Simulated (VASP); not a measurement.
# LuPd (Pm-3m) in VASP: further runs

Runs on LuPd. Level: PBEsol. Tasks: single point.

Everything below comes from runs of VASP 6.6.1. Logs are shortened: lines on timing, memory, paths and dates and some standing lists are left out, and cuts for length are marked.

### 1 The structure

Symmetry: Pm-3m, No. 221, cubic system. Conventional cell: a = 3.345 Å, b = 3.345 Å, c = 3.345 Å, α = 90.00°, β = 90.00°, γ = 90.00°. Lu (site symmetry m-3m) is surrounded by 8 Pd at 2.90 Å. Pd (site symmetry m-3m) is surrounded by 8 Lu at 2.90 Å.

### 2 Single point, PBEsol

File INCAR:

```
SYSTEM = LuPd
  ALGO = Normal
  EDIFF = 1E-7
  ENCUT = 520
  GGA = PS
  ISIF = 2
  ISMEAR = 1
  LASPH = .TRUE.
  LCHARG = .FALSE.
  LREAL = .FALSE.
  LWAVE = .FALSE.
  NBANDS = 24
  NELM = 100
  PREC = Accurate
  SIGMA = 0.1
```

File KPOINTS:

```
k-points
0
G
  8 8 8
  0 0 0
```

File POSCAR:

```
LuPd
1.0
    3.3452865613      0.0000000000      0.0000000000
    0.0000000000      3.3452865613      0.0000000000
    0.0000000000      0.0000000000      3.3452865613
Lu Pd
1 1
Direct
    0.0000000000      0.0000000000      0.0000000000
    0.5000000000      0.5000000000      0.5000000000
```

Potentials or basis: VASP PAW PBE potentials, release 64 (Lu, Pd).

Run with:

```
> cat potpaw_PBE.64/Lu/POTCAR potpaw_PBE.64/Pd/POTCAR > POTCAR
> mpirun -np 1 vasp_std > vasp.out
```

OUTCAR:

```text
SYSTEM = LuPd
   EDIFF = 1E-7
   ENCUT = 520
   GGA = PS
   ISIF = 2
   ISMEAR = 1
   LASPH = .TRUE.
   LREAL = .FALSE.
   NELM = 100
   PREC = Accurate

 ion  position               nearest neighbor table
   1  0.000  0.000  0.000-   2 2.90   2 2.90   2 2.90   2 2.90   2 2.90   2 2.90   2 2.90   2 2.90

   2  0.500  0.500  0.500-   1 2.90   1 2.90   1 2.90   1 2.90   1 2.90   1 2.90   1 2.90   1 2.90

  LATTYP: Found a simple cubic cell.
 ALAT       =     3.3452865613

  Lattice vectors:

 A1 = (   3.3452865613,   0.0000000000,   0.0000000000)
 A2 = (   0.0000000000,   3.3452865613,   0.0000000000)
 A3 = (   0.0000000000,   0.0000000000,   3.3452865613)

Analysis of symmetry for initial positions (statically):
=====================================================================
 Subroutine PRICEL returns:
 Original cell was already a primitive cell.

 Routine SETGRP: Setting up the symmetry group for a
 simple cubic supercell.

 Subroutine GETGRP returns: Found 48 space group operations
 (whereof 48 operations were pure point group operations)
 out of a pool of 48 trial point group operations.

The static configuration has the point symmetry O_h .

Analysis of symmetry for dynamics (positions and initial velocities):
=====================================================================
 Subroutine PRICEL returns:
 Original cell was already a primitive cell.

 Routine SETGRP: Setting up the symmetry group for a
 simple cubic supercell.

 Subroutine GETGRP returns: Found 48 space group operations
 (whereof 48 operations were pure point group operations)
 out of a pool of 48 trial point group operations.

The dynamic configuration has the point symmetry O_h .

 Subroutine INISYM returns: Found 48 space group operations
 (whereof 48 operations are pure point group operations),
 and found     1 'primitive' translations

----------------------------------------------------------------------------------------

                                     Primitive cell

  volume of cell :      37.4369

  direct lattice vectors                    reciprocal lattice vectors
     3.345286561  0.000000000  0.000000000     0.298928053  0.000000000  0.000000000
     0.000000000  3.345286561  0.000000000     0.000000000  0.298928053  0.000000000
     0.000000000  0.000000000  3.345286561     0.000000000  0.000000000  0.298928053

  length of vectors
     3.345286561  3.345286561  3.345286561     0.298928053  0.298928053  0.298928053

  position of ions in fractional coordinates (direct lattice)
     0.000000000  0.000000000  0.000000000
     0.500000000  0.500000000  0.500000000

  ion indices of the primitive-cell ions
   primitive index   ion index
                 1           1
                 2           2

----------------------------------------------------------------------------------------

 KPOINTS: k-points

Automatic generation of k-mesh.
 Grid dimensions read from file:
 generate k-points for:    8    8    8

 Generating k-lattice:

  Cartesian coordinates                     Fractional coordinates (reciprocal lattice)
     0.037366007  0.000000000  0.000000000     0.125000000  0.000000000  0.000000000
     0.000000000  0.037366007  0.000000000     0.000000000  0.125000000  0.000000000
     0.000000000  0.000000000  0.037366007     0.000000000  0.000000000  0.125000000

  Length of vectors
     0.037366007  0.037366007  0.037366007

  Shift w.r.t. Gamma in fractional coordinates (k-lattice)
     0.000000000  0.000000000  0.000000000

 Subroutine IBZKPT returns following result:
 ===========================================

 Found     35 irreducible k-points:

 Following reciprocal coordinates:
            Coordinates               Weight
  0.000000  0.000000  0.000000      1.000000
  0.125000  0.000000  0.000000      6.000000
  0.250000  0.000000  0.000000      6.000000
  0.375000  0.000000  0.000000      6.000000
  0.500000  0.000000  0.000000      3.000000
  0.125000  0.125000  0.000000     12.000000
[... 16 lines left out ...]
  0.375000  0.375000  0.125000     24.000000
  0.500000  0.375000  0.125000     24.000000
 [... further k-points ...]
   k-points           NKPTS =     35   k-points in BZ     NKDIM =     35   number of bands    NBANDS=     24
   number of dos      NEDOS =    301   number of ions     NIONS =      2
   total plane-waves  NPLWV =  21952
   dimension x,y,z NGX =    28 NGY =   28 NGZ =   28
   dimension x,y,z NGXF=    56 NGYF=   56 NGZF=   56
   ions per type =               1   1
   NGX,Y,Z   is equivalent  to a cutoff of  13.91, 13.91, 13.91 a.u.
   NGXF,Y,Z  is equivalent  to a cutoff of  27.83, 27.83, 27.83 a.u.
 SYSTEM =  LuPd
   PREC   = accura    normal or accurate (medium, high low for compatibility)
   ISTART =      0    job   : 0-new  1-cont  2-samecut
   ICHARG =      2    charge: 1-file 2-atom 10-const
   ISPIN  =      1    spin polarized calculation?
   LNONCOLLINEAR =      F non collinear calculations
   LSORBIT =      F    spin-orbit coupling
   LASPH  =      T    aspherical Exc in radial PAW
   ENCUT  =  520.0 eV  38.22 Ry    6.18 a.u.   6.22  6.22  6.22*2*pi/ulx,y,z
   NELM   =    100;   NELMIN=  2; NELMDL= -5     # of ELM steps
   EDIFF  = 0.1E-06   stopping-criterion for ELM
   LREAL  =      F    real-space projection
   EDIFFG = 0.1E-05   stopping-criterion for IOM
   NSW    =      0    number of steps for IOM
   IBRION =     -1    ionic relax: 0-MD 1-quasi-New 2-CG
   NFREE  =      0    steps in history (QN), initial steepest desc. (CG)
   ISIF   =      2    stress and relaxation
   ISYM   =      2    0-nonsym 1-usesym 2-fastsym
   POTIM  = 0.5000    time-step for ionic-motion
   TEBEG  =    0.0;   TEEND  =   0.0 temperature during run
   PSTRESS=    0.0 pullay stress
   NELECT =      35.0000    total number of electrons
   NUPDOWN=      -1.0000    fix difference up-down
   EMIN   =  10.00;   EMAX   =-10.00  energy-range for DOS
   EFERMI =   0.00;   METHOD = LEGACY
   ISMEAR =     1;   SIGMA  =   0.10  broadening in eV -4-tet -1-fermi 0-gaus
   EFERMI_NEDOS =   21; number of points for ismear=-14 and -15
   IALGO  =     38    algorithm
   IMIX   =      4    mixing-type and parameters
     AMIX     =   0.40;   BMIX     =  1.00
     AMIX_MAG =   1.60;   BMIX_MAG =  1.00
  volume/ion in A,a.u.               =      18.72       126.32
  Fermi-wavevector in a.u.,A,eV,Ry     =   1.600777  3.025030 34.864755  2.562487
  Thomas-Fermi vector in A             =   2.697859
   LORBIT       =      0    0 simple, 1 ext, 2 COOP (PROOUT), +10 PAW based schemes
   GGA     = PS    functional components
   LHFCALC =     F    Hartree Fock is set to
   AEXX    =    0.0000 exact exchange contribution
   IVDW    =     0    specifies the selected vdW correction
   LEPSILON=     F    determine dielectric tensor
   LRPA    =     F    only Hartree local field effects (RPA)
 non-spin polarized calculation
 Methfessel and Paxton  Order N= 1 SIGMA  =   0.10
  energy-cutoff  :      520.00
  volume of cell :       37.44
 maximum number of plane-waves:      1024
 NGX is ok and might be reduce to    28
   NGX = 13   NGY = 13   NGZ = 13

 number of electron      34.9999997 magnetization

 Free energy of the ion-electron system (eV)
  ---------------------------------------------------
  ext. energy  EPLUGINS =         0.00000000
  ---------------------------------------------------
  free energy    TOTEN  =       -12.65808908 eV

  energy without entropy =      -12.65694838  energy(sigma->0) =      -12.65770885

 E-fermi :   6.3259     XC(G=0): -12.5859

 val. band max:        6.2964654633   @ k =   0.3750   0.0000   0.0000
 cond. band min:       6.3310752381   @ k =   0.3750   0.2500   0.0000
 fundamental gap:      0.0346097748
 Fermi energy:         6.3259061481

 k-point     1 :       0.0000    0.0000    0.0000
  band No.  band energies     occupation
      1     -49.8718      2.00000
      2     -20.4171      2.00000
      3     -20.4171      2.00000
      4     -20.4171      2.00000
      5      -1.1761      2.00000
      6       1.3275      2.00000
[... 16 lines left out ...]
     23      13.8505      0.00000
     24      13.8505      0.00000

 k-point     2 :       0.1250    0.0000    0.0000
  band No.  band energies     occupation
      1     -49.8693      2.00000
      2     -20.4782      2.00000
      3     -20.4134      2.00000
      4     -20.4134      2.00000
      5      -0.8682      2.00000
      6       1.2373      2.00000
[... 16 lines left out ...]
     23      13.0151      0.00000
     24      15.3549      0.00000

 k-point     3 :       0.2500    0.0000    0.0000
  band No.  band energies     occupation
      1     -49.8635      2.00000
      2     -20.6228      2.00000
      3     -20.4044      2.00000
      4     -20.4044      2.00000
      5      -0.0107      2.00000
      6       1.1763      2.00000
[... 16 lines left out ...]
     23      12.1595      0.00000
     24      17.5179      0.00000

 k-point     4 :       0.3750    0.0000    0.0000
  band No.  band energies     occupation
      1     -49.8576      2.00000
      2     -20.7631      2.00000
      3     -20.3954      2.00000
      4     -20.3954      2.00000
      5       1.1484      2.00000
      6       1.1658      2.00000
[... 16 lines left out ...]
     23      12.6881      0.00000
     24      19.2931      0.00000

 k-point     5 :       0.5000    0.0000    0.0000
  band No.  band energies     occupation
      1     -49.8552      2.00000
      2     -20.8201      2.00000
      3     -20.3917      2.00000
      4     -20.3917      2.00000
      5       1.1404      2.00000
      6       1.3405      2.00000
[... 451 lines left out ...]
 k-point    22 :       0.5000    0.2500    0.1250
  band No.  band energies     occupation
      1     -49.8455      2.00000
      2     -20.7790      2.00000
      3     -20.5699      2.00000
      4     -20.4267      2.00000
      5       1.2707      2.00000
      6       1.2727      2.00000
[... 16 lines left out ...]
     23      13.6867      0.00000
     24      16.7542      0.00000

 k-point    23 :       0.3750    0.3750    0.1250
  band No.  band energies     occupation
      1     -49.8424      2.00000
      2     -20.7093      2.00000
      3     -20.7003      2.00000
      4     -20.4186      2.00000
      5       1.2406      2.00000
      6       1.3412      2.00000
[... 16 lines left out ...]
     23      14.0359      0.00000
     24      15.6482      0.00000

 k-point    24 :       0.5000    0.3750    0.1250
  band No.  band energies     occupation
      1     -49.8402      2.00000
      2     -20.7569      2.00000
      3     -20.6963      2.00000
      4     -20.4131      2.00000
      5       1.2702      2.00000
      6       1.3375      2.00000
[... 16 lines left out ...]
     23      13.7109      0.00000
     24      15.6461      0.00000

 [... further k-points ...]

------------------------ aborting loop because EDIFF is reached ----------------------------------------

  FORCE on cell =-STRESS in cart. coord.  units (eV):
  Direction    XX          YY          ZZ          XY          YZ          ZX
  --------------------------------------------------------------------------------------
  -------------------------------------------------------------------------------------
  Total        1.2937363      1.2937363      1.2937363      0.0000000      0.0000000     -0.0000000
  in kB       55.3676865     55.3676865     55.3676865      0.0000000      0.0000000     -0.0000000
  external PRESSURE =      55.3676865 kB  Pullay stress =       0.0000000 kB

 VOLUME and BASIS-vectors are now :
 -----------------------------------------------------------------------------
  energy-cutoff  :      520.00
  volume of cell :       37.44
      direct lattice vectors                 reciprocal lattice vectors
     3.345286561  0.000000000  0.000000000     0.298928053  0.000000000  0.000000000
     0.000000000  3.345286561  0.000000000     0.000000000  0.298928053  0.000000000
     0.000000000  0.000000000  3.345286561     0.000000000  0.000000000  0.298928053

 POSITION                                       TOTAL-FORCE (eV/Angst)
 -----------------------------------------------------------------------------------
      0.00000      0.00000      0.00000         0.000000      0.000000      0.000000
      1.67264      1.67264      1.67264         0.000000      0.000000      0.000000
 -----------------------------------------------------------------------------------
    total drift:                               -0.000000      0.000000      0.000000

  FREE ENERGIE OF THE ION-ELECTRON SYSTEM (eV)
  ---------------------------------------------------
  free  energy   TOTEN  =       -12.6580890806 eV

  energy  without entropy=      -12.6569483764  energy(sigma->0) =      -12.65770885
```

Wall time 35 s (1 thread of Intel Xeon Platinum 8375C at 2.90GHz (Ice Lake), shared host); peak memory 0.19 GiB.

Results:

```
Free energy            : -12.6581 eV
Pressure               : 5.5 GPa
Band gap on the k mesh : none (metal or under the smearing width)
```

Caveat: the PAW data sets were made with another functional, which shifts forces and pressure a little.

### 3 Single point, PBEsol

This run uses another cell than the first one, of 19.12 Å³/atom, 1.021 times its volume.

File INCAR:

```
SYSTEM = LuPd
PREC     = Accurate       ! precision mode
ENCUT    = 520            ! plane-wave cutoff, eV
EDIFF    = 1E-6           ! SCF threshold, eV
ISMEAR   = 1              ! smearing method
SIGMA    = 0.1            ! smearing width, eV
LREAL    = .FALSE.        ! projectors in reciprocal space
LASPH    = .TRUE.         ! aspherical terms in the spheres
NELM     = 80             ! most SCF steps
ALGO     = Normal         ! electronic algorithm
ISIF     = 2              ! what is computed and relaxed
LWAVE    = .FALSE.        ! write WAVECAR
LCHARG   = .FALSE.        ! write CHGCAR
GGA      = PS             ! functional
NBANDS   = 24             ! bands
```

File KPOINTS:

```
regular mesh
0
G
  8 8 8
  0 0 0
```

File POSCAR:

```
LuPd
1.0
    3.3688456935      0.0000000000      0.0000000000
    0.0000000000      3.3688456935      0.0000000000
    0.0000000000      0.0000000000      3.3688456935
Lu Pd
1 1
Direct
    0.0000000000      0.0000000000      0.0000000000
    0.5000000000      0.5000000000      0.5000000000
```

Potentials or basis: VASP PAW PBE potentials, release 64 (Lu, Pd).

Run with:

```
> cat potpaw_PBE.64/Lu/POTCAR potpaw_PBE.64/Pd/POTCAR > POTCAR
> mpirun -np 1 vasp_std > vasp.out
```

OUTCAR:

```text
SYSTEM = LuPd
   PREC = Accurate
   ENCUT = 520
   EDIFF = 1E-6
   ISMEAR = 1
   LREAL = .FALSE.
   LASPH = .TRUE.
   NELM = 80
   ISIF = 2
   GGA = PS

 ion  position               nearest neighbor table
   1  0.000  0.000  0.000-   2 2.92   2 2.92   2 2.92   2 2.92   2 2.92   2 2.92   2 2.92   2 2.92

   2  0.500  0.500  0.500-   1 2.92   1 2.92   1 2.92   1 2.92   1 2.92   1 2.92   1 2.92   1 2.92

  LATTYP: Found a simple cubic cell.
 ALAT       =     3.3688456935

  Lattice vectors:

 A1 = (   3.3688456935,   0.0000000000,   0.0000000000)
 A2 = (   0.0000000000,   3.3688456935,   0.0000000000)
 A3 = (   0.0000000000,   0.0000000000,   3.3688456935)

Analysis of symmetry for initial positions (statically):
=====================================================================
 Subroutine PRICEL returns:
 Original cell was already a primitive cell.

 Routine SETGRP: Setting up the symmetry group for a
 simple cubic supercell.

 Subroutine GETGRP returns: Found 48 space group operations
 (whereof 48 operations were pure point group operations)
 out of a pool of 48 trial point group operations.

The static configuration has the point symmetry O_h .

Analysis of symmetry for dynamics (positions and initial velocities):
=====================================================================
 Subroutine PRICEL returns:
 Original cell was already a primitive cell.

 Routine SETGRP: Setting up the symmetry group for a
 simple cubic supercell.

 Subroutine GETGRP returns: Found 48 space group operations
 (whereof 48 operations were pure point group operations)
 out of a pool of 48 trial point group operations.

The dynamic configuration has the point symmetry O_h .

 Subroutine INISYM returns: Found 48 space group operations
 (whereof 48 operations are pure point group operations),
 and found     1 'primitive' translations

----------------------------------------------------------------------------------------

[... 111 lines left out ...]
     AMIX     =   0.40;   BMIX     =  1.00
     AMIX_MAG =   1.60;   BMIX_MAG =  1.00
  volume/ion in A,a.u.               =      19.12       129.01
  Fermi-wavevector in a.u.,A,eV,Ry     =   1.589582  3.003875 34.378825  2.526772
  Thomas-Fermi vector in A             =   2.688410
   LORBIT       =      0    0 simple, 1 ext, 2 COOP (PROOUT), +10 PAW based schemes
   GGA     = PS    functional components
   LHFCALC =     F    Hartree Fock is set to
   AEXX    =    0.0000 exact exchange contribution
   IVDW    =     0    specifies the selected vdW correction
   LEPSILON=     F    determine dielectric tensor
   LRPA    =     F    only Hartree local field effects (RPA)
 non-spin polarized calculation
 Methfessel and Paxton  Order N= 1 SIGMA  =   0.10
  energy-cutoff  :      520.00
  volume of cell :       38.23
 maximum number of plane-waves:      1064
 NGX is ok and might be reduce to    28
   NGX = 13   NGY = 13   NGZ = 13

 number of electron      35.0000017 magnetization

 Free energy of the ion-electron system (eV)
  ---------------------------------------------------
  ext. energy  EPLUGINS =         0.00000000
  ---------------------------------------------------
  free energy    TOTEN  =       -12.67906766 eV

  energy without entropy =      -12.67833178  energy(sigma->0) =      -12.67882237

 E-fermi :   6.1069     XC(G=0): -12.4632

 val. band max:        6.0715522273   @ k =   0.3750   0.1250   0.1250
 cond. band min:       6.1206707721   @ k =   0.3750   0.2500   0.0000
 fundamental gap:      0.0491185448
 Fermi energy:         6.1069284590

 k-point     1 :       0.0000    0.0000    0.0000
  band No.  band energies     occupation
      1     -50.1095      2.00000
      2     -20.6563      2.00000
      3     -20.6563      2.00000
      4     -20.6563      2.00000
      5      -1.2749      2.00000
      6       1.1822      2.00000
[... 637 lines left out ...]
     23      13.3703      0.00000
     24      15.2313      0.00000

 [... further k-points ...]

------------------------ aborting loop because EDIFF is reached ----------------------------------------

  FORCE on cell =-STRESS in cart. coord.  units (eV):
  Direction    XX          YY          ZZ          XY          YZ          ZX
  --------------------------------------------------------------------------------------
  -------------------------------------------------------------------------------------
  Total        0.6432032      0.6432032      0.6432032     -0.0000000      0.0000000     -0.0000000
  in kB       26.9535171     26.9535171     26.9535171     -0.0000000      0.0000000     -0.0000000
  external PRESSURE =      26.9535171 kB  Pullay stress =       0.0000000 kB

 VOLUME and BASIS-vectors are now :
 -----------------------------------------------------------------------------
  energy-cutoff  :      520.00
  volume of cell :       38.23
      direct lattice vectors                 reciprocal lattice vectors
     3.368845693  0.000000000  0.000000000     0.296837579  0.000000000  0.000000000
     0.000000000  3.368845693  0.000000000     0.000000000  0.296837579  0.000000000
     0.000000000  0.000000000  3.368845693     0.000000000  0.000000000  0.296837579

 POSITION                                       TOTAL-FORCE (eV/Angst)
 -----------------------------------------------------------------------------------
      0.00000      0.00000      0.00000         0.000000      0.000000      0.000000
      1.68442      1.68442      1.68442         0.000000      0.000000      0.000000
 -----------------------------------------------------------------------------------
    total drift:                               -0.000000      0.000000      0.000000

  FREE ENERGIE OF THE ION-ELECTRON SYSTEM (eV)
  ---------------------------------------------------
  free  energy   TOTEN  =       -12.6790676587 eV

  energy  without entropy=      -12.6783317835  energy(sigma->0) =      -12.67882237
```

It took 28 s on 1 thread of Intel Xeon Platinum 8375C at 2.90GHz (Ice Lake), shared host; peak memory 0.19 GiB.

What came out:

```
Free energy            : -12.6791 eV
Pressure               : 2.7 GPa
Band gap on the k mesh : none (metal or under the smearing width)
```

Caveat: the PAW data sets were made with another functional, which shifts forces and pressure a little.

(Continued in part 2 of 2.)
